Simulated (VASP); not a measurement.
Write the native input for VASP 6.6.1 that does the following.

```
Task                   : single point
Functional             : PBEsol
Potentials or basis    : VASP PAW PBE potentials, release 64 (As, Eu, Mn_pv)
Cutoff                 : 520 eV
k mesh                 : 6 × 6 × 3
Occupations            : fermi-dirac, width 0.1 eV
Spin                   : collinear spin, ferrimagnetic start
Starting moments       : [0.02, 0.02, 7.28, -4.14, -4.14] μB
Dipole correction      : no
Further INCAR settings : ALGO = Normal; EDIFF = 1e-07; NBANDS = 38
```

The structure of EuMn2As2 lies in POSCAR:

```
EuMn2As2
1.0
    4.2869996100      0.0000000000      0.0000000000
   -2.1434998000      3.7126505700      0.0000000000
    0.0000000000      0.0000000000      7.2250000000
As Eu Mn
2 1 2
Direct
    0.3333333300      0.6666666700      0.2600000000
    0.6666666700      0.3333333300      0.7400000000
    0.0000000000      0.0000000000      0.0000000000
    0.3333333300      0.6666666700      0.6200000000
    0.6666666700      0.3333333300      0.3800000000
```

The input as run:

INCAR

```
PREC = Accurate ; ENCUT = 520
EDIFF = 1E-7 ; ISMEAR = -1
SIGMA = 0.1 ; LREAL = F
LASPH = T ; NELM = 150
ALGO = Normal ; ISIF = 2
LWAVE = F ; LCHARG = F
ISPIN = 2 ; MAGMOM = 0.02 0.02 7.28 -4.14 -4.14
LORBIT = 11 ; LMAXMIX = 6
GGA = PS ; NBANDS = 38
```

KPOINTS

```
Automatic mesh
0
Gamma
  6 6 3
```

Potentials or basis: VASP PAW PBE potentials, release 64 (As, Eu, Mn_pv).

Command:

```sh
$ cat potpaw_PBE.64/As/POTCAR potpaw_PBE.64/Eu/POTCAR potpaw_PBE.64/Mn_pv/POTCAR > POTCAR
$ mpirun -np 1 vasp_std > vasp.out
```

Results of the run:

| Item | Value |
| --- | --- |
| Pressure | -7.0 GPa |
| Largest force | 0.364 eV/Å |
| Net moment | -1.45 μB per cell |
| Site moments | As +0.02; Eu +6.45; Mn -3.80 μB |
| Valence electrons inside the program's atomic spheres | As 2.80; Eu 14.65; Mn 11.42 |

Caveat: the cell stands under tension; the PAW data sets were made with another functional, which shifts forces and pressure a little.

It took 13 min on 1 thread of Oxide Virtual Turin-like Processor (shared host), peak memory 0.33 GiB.
